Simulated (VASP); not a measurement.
# TaRu (P4mm) in VASP: single point with r2SCAN

Aim: the single point of TaRu with r2SCAN.

Everything below comes from runs of VASP 6.6.1. Logs are shortened: lines on timing, memory, paths and dates and some standing lists are left out, and cuts for length are marked.

### Step 1. The cell of the first run

It takes space group P4mm (No. 99, tetragonal). Conventional cell: a = 3.053 Å, b = 3.053 Å, c = 3.389 Å, α = 90.00°, β = 90.00°, γ = 90.00°. Within 3.5 Å of Ta (site symmetry 4mm) lie 8 Ru at 2.63 to 2.86 Å and 6 Ta at 3.05 to 3.39 Å. Ru (site symmetry 4mm) has 8 Ta at 2.63 to 2.86 Å and 6 Ru at 3.05 to 3.39 Å within 3.5 Å.

### Step 2. Single point, r2SCAN (all Ta atoms moved +0.188 Å, as atom 1 along Cartesian [0 0 1])

POSCAR

```
TaRu
1.0
    3.0530000000      0.0000000000      0.0000000000
    0.0000000000      3.0530000000      0.0000000000
    0.0000000000      0.0000000000      3.3890000000
Ta Ru
1 1
Direct
    0.5000000000      0.5000000000      0.5553260549
    0.0000000000      0.0000000000      0.0000000000
```

INCAR.step1

```
PREC     = Accurate       # precision mode
ENCUT    = 520            # plane-wave cutoff, eV
ISMEAR   = 0              # smearing method
SIGMA    = 0.15           # smearing width, eV
LREAL    = F              # projectors in reciprocal space
LASPH    = T              # aspherical terms in the spheres
NELM     = 60             # most SCF steps
NBANDS   = 20             # bands
GGA      = PE             # functional
ALGO     = Normal         # electronic algorithm
EDIFF    = 1E-4           # SCF threshold, eV
LWAVE    = T              # write WAVECAR
LCHARG   = F              # write CHGCAR
```

INCAR.step2

```
PREC     = Accurate       # precision mode
ENCUT    = 520            # plane-wave cutoff, eV
EDIFF    = 1E-6           # SCF threshold, eV
ISMEAR   = 0              # smearing method
SIGMA    = 0.15           # smearing width, eV
LREAL    = F              # projectors in reciprocal space
LASPH    = T              # aspherical terms in the spheres
NELM     = 60             # most SCF steps
ALGO     = Normal         # electronic algorithm
ISIF     = 2              # what is computed and relaxed
LWAVE    = F              # write WAVECAR
LCHARG   = T              # write CHGCAR
METAGGA  = R2SCAN         # meta-GGA
LMIXTAU  = T            
LELF     = T              # ELF
LVHAR    = T            
NBANDS   = 20             # bands
ISTART   = 1
```

KPOINTS

```
Automatic mesh
0
Gamma
  16 16 14
```

Potentials or basis: VASP PAW PBE potentials, release 64 (Ta_pv, Ru_pv).

Run with:

```bash
cat potpaw_PBE.64/Ta_pv/POTCAR potpaw_PBE.64/Ru_pv/POTCAR > POTCAR
cp INCAR.step1 INCAR
mpirun -np 1 vasp_std > vasp.out
cp INCAR.step2 INCAR
mpirun -np 1 vasp_std > vasp.out
```

OUTCAR:

```text
PREC = Accurate
   ENCUT = 520
   EDIFF = 1E-6
   ISMEAR = 0
   LREAL = F
   LASPH = T
   NELM = 60
   ISIF = 2
   METAGGA = R2SCAN
   ISTART = 1

 ion  position               nearest neighbor table
   1  0.500  0.500  0.555-   2 2.63   2 2.63   2 2.63   2 2.63   2 2.86   2 2.86   2 2.86   2 2.86

   2  0.000  0.000  0.000-   1 2.63   1 2.63   1 2.63   1 2.63   1 2.86   1 2.86   1 2.86   1 2.86

  LATTYP: Found a simple tetragonal cell.
 ALAT       =     3.0530000000
 C/A-ratio  =     1.1100556829

  Lattice vectors:

 A1 = (   3.0530000000,   0.0000000000,   0.0000000000)
 A2 = (   0.0000000000,   3.0530000000,   0.0000000000)
 A3 = (   0.0000000000,   0.0000000000,   3.3890000000)

Analysis of symmetry for initial positions (statically):
=====================================================================
 Subroutine PRICEL returns:
 Original cell was already a primitive cell.

 Routine SETGRP: Setting up the symmetry group for a
 simple tetragonal supercell.

 Subroutine GETGRP returns: Found  8 space group operations
 (whereof  8 operations were pure point group operations)
 out of a pool of 16 trial point group operations.

The static configuration has the point symmetry C_4v.

Analysis of symmetry for dynamics (positions and initial velocities):
=====================================================================
 Subroutine PRICEL returns:
 Original cell was already a primitive cell.

 Routine SETGRP: Setting up the symmetry group for a
 simple tetragonal supercell.

 Subroutine GETGRP returns: Found  8 space group operations
 (whereof  8 operations were pure point group operations)
 out of a pool of 16 trial point group operations.

The dynamic configuration has the point symmetry C_4v.

 Subroutine INISYM returns: Found  8 space group operations
 (whereof  8 operations are pure point group operations),
 and found     1 'primitive' translations

----------------------------------------------------------------------------------------

                                     Primitive cell

  volume of cell :      31.5882

  direct lattice vectors                    reciprocal lattice vectors
     3.053000000  0.000000000  0.000000000     0.327546675  0.000000000  0.000000000
     0.000000000  3.053000000  0.000000000     0.000000000  0.327546675  0.000000000
     0.000000000  0.000000000  3.389000000     0.000000000  0.000000000  0.295072293

  length of vectors
     3.053000000  3.053000000  3.389000000     0.327546675  0.327546675  0.295072293

  position of ions in fractional coordinates (direct lattice)
     0.500000000  0.500000000  0.555326055
     0.000000000  0.000000000  0.000000000

  ion indices of the primitive-cell ions
   primitive index   ion index
                 1           1
                 2           2

----------------------------------------------------------------------------------------

 KPOINTS: Automatic mesh

Automatic generation of k-mesh.
 Grid dimensions read from file:
 generate k-points for:   16   16   14

 Generating k-lattice:

  Cartesian coordinates                     Fractional coordinates (reciprocal lattice)
     0.020471667  0.000000000  0.000000000     0.062500000  0.000000000  0.000000000
     0.000000000  0.020471667  0.000000000     0.000000000  0.062500000  0.000000000
     0.000000000  0.000000000  0.021076592     0.000000000  0.000000000  0.071428571

  Length of vectors
     0.020471667  0.020471667  0.021076592

  Shift w.r.t. Gamma in fractional coordinates (k-lattice)
     0.000000000  0.000000000  0.000000000

 Subroutine IBZKPT returns following result:
 ===========================================

 Found    360 irreducible k-points:

 Following reciprocal coordinates:
            Coordinates               Weight
  0.000000  0.000000  0.000000      1.000000
  0.062500  0.000000  0.000000      4.000000
  0.125000  0.000000  0.000000      4.000000
  0.187500  0.000000  0.000000      4.000000
  0.250000  0.000000  0.000000      4.000000
  0.312500  0.000000  0.000000      4.000000
[... 16 lines left out ...]
  0.437500  0.125000  0.000000      8.000000
  0.500000  0.125000  0.000000      4.000000
 [... further k-points ...]
   k-points           NKPTS =    360   k-points in BZ     NKDIM =    360   number of bands    NBANDS=     20
   number of dos      NEDOS =    301   number of ions     NIONS =      2
   total plane-waves  NPLWV =  16128
   dimension x,y,z NGX =    24 NGY =   24 NGZ =   28
   dimension x,y,z NGXF=    48 NGYF=   48 NGZF=   56
   ions per type =               1   1
   NGX,Y,Z   is equivalent  to a cutoff of  13.07, 13.07, 13.74 a.u.
   NGXF,Y,Z  is equivalent  to a cutoff of  26.14, 26.14, 27.47 a.u.
 SYSTEM =  unknown system
   PREC   = accura    normal or accurate (medium, high low for compatibility)
   ISTART =      1    job   : 0-new  1-cont  2-samecut
   ICHARG =      0    charge: 1-file 2-atom 10-const
   ISPIN  =      1    spin polarized calculation?
   LNONCOLLINEAR =      F non collinear calculations
   LSORBIT =      F    spin-orbit coupling
   LASPH  =      T    aspherical Exc in radial PAW
   ENCUT  =  520.0 eV  38.22 Ry    6.18 a.u.   5.68  5.68  6.30*2*pi/ulx,y,z
   NELM   =     60;   NELMIN=  2; NELMDL=  0     # of ELM steps
   EDIFF  = 0.1E-05   stopping-criterion for ELM
   LREAL  =      F    real-space projection
   EDIFFG = 0.1E-04   stopping-criterion for IOM
   NSW    =      0    number of steps for IOM
   IBRION =     -1    ionic relax: 0-MD 1-quasi-New 2-CG
   NFREE  =      0    steps in history (QN), initial steepest desc. (CG)
   ISIF   =      2    stress and relaxation
   ISYM   =      2    0-nonsym 1-usesym 2-fastsym
   POTIM  = 0.5000    time-step for ionic-motion
   TEBEG  =    0.0;   TEEND  =   0.0 temperature during run
   PSTRESS=    0.0 pullay stress
   NELECT =      25.0000    total number of electrons
   NUPDOWN=      -1.0000    fix difference up-down
   EMIN   =  10.00;   EMAX   =-10.00  energy-range for DOS
   EFERMI =   0.00;   METHOD = LEGACY
   ISMEAR =     0;   SIGMA  =   0.15  broadening in eV -4-tet -1-fermi 0-gaus
   EFERMI_NEDOS =   21; number of points for ismear=-14 and -15
   IALGO  =     38    algorithm
   IMIX   =      4    mixing-type and parameters
     AMIX     =   0.40;   BMIX     =  1.00
     AMIX_MAG =   1.60;   BMIX_MAG =  1.00
  volume/ion in A,a.u.               =      15.79       106.58
  Fermi-wavevector in a.u.,A,eV,Ry     =   1.514304  2.861620 31.199751  2.293117
  Thomas-Fermi vector in A             =   2.623980
   LORBIT       =      0    0 simple, 1 ext, 2 COOP (PROOUT), +10 PAW based schemes
   METAGGA = R2SCAN    functional components
   LHFCALC =     F    Hartree Fock is set to
   AEXX    =    0.0000 exact exchange contribution
   IVDW    =     0    specifies the selected vdW correction
   LEPSILON=     F    determine dielectric tensor
   LRPA    =     F    only Hartree local field effects (RPA)
 non-spin polarized calculation
 Gauss-broadening in eV      SIGMA  =   0.15
  energy-cutoff  :      520.00
  volume of cell :       31.59
 maximum number of plane-waves:       870
 NGX is ok and might be reduce to    24
   NGX = 11   NGY = 11   NGZ = 13

 number of electron      25.0000007 magnetization

 Free energy of the ion-electron system (eV)
  ---------------------------------------------------
  ext. energy  EPLUGINS =         0.00000000
  ---------------------------------------------------
  free energy    TOTEN  =       -74.61030841 eV

  energy without entropy =      -74.59235518  energy(sigma->0) =      -74.60133180

 E-fermi :   9.3123     XC(G=0): -14.4705

 val. band max:        9.3027685833   @ k =   0.4375   0.0625   0.5000
 cond. band min:       9.3262621751   @ k =   0.5000   0.1250   0.0000
 fundamental gap:      0.0234935917
 Fermi energy:         9.3122779471

 k-point     1 :       0.0000    0.0000    0.0000
  band No.  band energies     occupation
      1     -35.0902      2.00000
      2     -35.0902      2.00000
      3     -35.0888      2.00000
      4     -26.8239      2.00000
      5     -26.6770      2.00000
      6     -26.6770      2.00000
[... 12 lines left out ...]
     19      17.9994      0.00000
     20      19.1075      0.00000

 k-point     2 :       0.0625    0.0000    0.0000
  band No.  band energies     occupation
      1     -35.0967      2.00000
      2     -35.0892      2.00000
      3     -35.0877      2.00000
      4     -26.8234      2.00000
      5     -26.6965      2.00000
      6     -26.6765      2.00000
[... 12 lines left out ...]
     19      17.9989      0.00000
     20      18.7562      0.00000

 k-point     3 :       0.1250    0.0000    0.0000
  band No.  band energies     occupation
      1     -35.1151      2.00000
      2     -35.0863      2.00000
      3     -35.0846      2.00000
      4     -26.8222      2.00000
      5     -26.7516      2.00000
      6     -26.6751      2.00000
[... 12 lines left out ...]
     19      17.9991      0.00000
     20      18.1818      0.00000

 k-point     4 :       0.1875    0.0000    0.0000
  band No.  band energies     occupation
      1     -35.1427      2.00000
      2     -35.0819      2.00000
      3     -35.0800      2.00000
      4     -26.8333      2.00000
      5     -26.8201      2.00000
      6     -26.6730      2.00000
[... 12 lines left out ...]
     19      17.9995      0.00000
     20      19.3850      0.00000

 k-point     5 :       0.2500    0.0000    0.0000
  band No.  band energies     occupation
      1     -35.1750      2.00000
      2     -35.0768      2.00000
      3     -35.0746      2.00000
      4     -26.9281      2.00000
      5     -26.8181      2.00000
      6     -26.6705      2.00000
[... 12 lines left out ...]
     19      17.9994      0.00000
     20      19.7215      0.00000
[... 353 lines left out ...]
      6     -26.7317      2.00000
[... 12 lines left out ...]
     19      17.9993      0.00000
     20      19.7204      0.00000

 k-point    22 :       0.3750    0.1250    0.0000
  band No.  band energies     occupation
      1     -35.2343      2.00000
      2     -35.0968      2.00000
      3     -35.0607      2.00000
      4     -27.0863      2.00000
      5     -26.8086      2.00000
      6     -26.7277      2.00000
[... 12 lines left out ...]
     19      17.9992      0.00000
     20      19.7204      0.00000

 k-point    23 :       0.4375    0.1250    0.0000
  band No.  band energies     occupation
      1     -35.2528      2.00000
      2     -35.0946      2.00000
      3     -35.0576      2.00000
      4     -27.1363      2.00000
      5     -26.8069      2.00000
      6     -26.7250      2.00000
[... 12 lines left out ...]
     19      17.9992      0.00000
     20      19.7203      0.00000

 k-point    24 :       0.5000    0.1250    0.0000
  band No.  band energies     occupation
      1     -35.2593      2.00000
      2     -35.0938      2.00000
      3     -35.0565      2.00000
      4     -27.1537      2.00000
      5     -26.8063      2.00000
      6     -26.7241      2.00000
[... 12 lines left out ...]
     19      17.9992      0.00000
     20      19.7203      0.00000

 [... further k-points ...]

------------------------ aborting loop because EDIFF is reached ----------------------------------------

  FORCE on cell =-STRESS in cart. coord.  units (eV):
  Direction    XX          YY          ZZ          XY          YZ          ZX
  --------------------------------------------------------------------------------------
  -------------------------------------------------------------------------------------
  Total        0.4458905      0.4458905      0.7387006      0.0000000      0.0000000      0.0000000
  in kB       22.6158876     22.6158876     37.4674236      0.0000000      0.0000000      0.0000000
  external PRESSURE =      27.5663996 kB  Pullay stress =       0.0000000 kB

 VOLUME and BASIS-vectors are now :
 -----------------------------------------------------------------------------
  energy-cutoff  :      520.00
  volume of cell :       31.59
      direct lattice vectors                 reciprocal lattice vectors
     3.053000000  0.000000000  0.000000000     0.327546675  0.000000000  0.000000000
     0.000000000  3.053000000  0.000000000     0.000000000  0.327546675  0.000000000
     0.000000000  0.000000000  3.389000000     0.000000000  0.000000000  0.295072293

 POSITION                                       TOTAL-FORCE (eV/Angst)
 -----------------------------------------------------------------------------------
      1.52650      1.52650      1.88200         0.000000     -0.000000     -1.231518
      0.00000      0.00000      0.00000        -0.000000      0.000000      1.231518
 -----------------------------------------------------------------------------------
    total drift:                                0.000000     -0.000000     -0.000154

  FREE ENERGIE OF THE ION-ELECTRON SYSTEM (eV)
  ---------------------------------------------------
  free  energy   TOTEN  =       -74.6103084123 eV

  energy  without entropy=      -74.5923551844  energy(sigma->0) =      -74.60133180
```

It took 3.2 min on 1 thread of Intel Xeon 6975P-C (Granite Rapids), shared host; peak memory 0.34 GiB.

What came out:

```yaml
Free_energy: -74.6103 eV
Pressure: 2.8 GPa
Largest_force: 1.232 eV/Å
Band_gap_on_the_k_mesh: zero (an odd number of electrons rules out a gap without spin polarisation)
```

Forces in eV/Å, atoms in the order of the input:
```
Ta   0.000  0.000 -1.232
Ru   0.000  0.000  1.232
```

Levels at points of the mesh, in eV from the Fermi level:
```
           k point  band 10  band 11  band 12  band 13  band 14  band 15
(0.00, 0.00, 0.00)    -2.48    -2.48    -1.84     0.65     1.52     4.39
(0.50, 0.00, 0.00)    -3.48    -2.43    -1.72    -1.34    -0.32     0.97
(0.50, 0.50, 0.00)    -4.72     0.29     1.09     1.25     1.25     2.90
(0.00, 0.00, 0.50)    -2.17    -2.03    -2.03    -1.25    -0.21     0.86
(0.50, 0.00, 0.50)    -3.71    -0.80     0.13     0.17     1.01     1.52
(0.50, 0.50, 0.50)    -3.35    -2.70    -2.70    -0.32     0.33     4.07
```

Caveat: the cell differs from its parent crystal (all Ta atoms moved +0.188 Å, as atom 1 along Cartesian [0 0 1]); the PAW data sets were made with another functional, which shifts forces and pressure a little; spin-orbit coupling is left out, which moves the levels of the heavy elements.
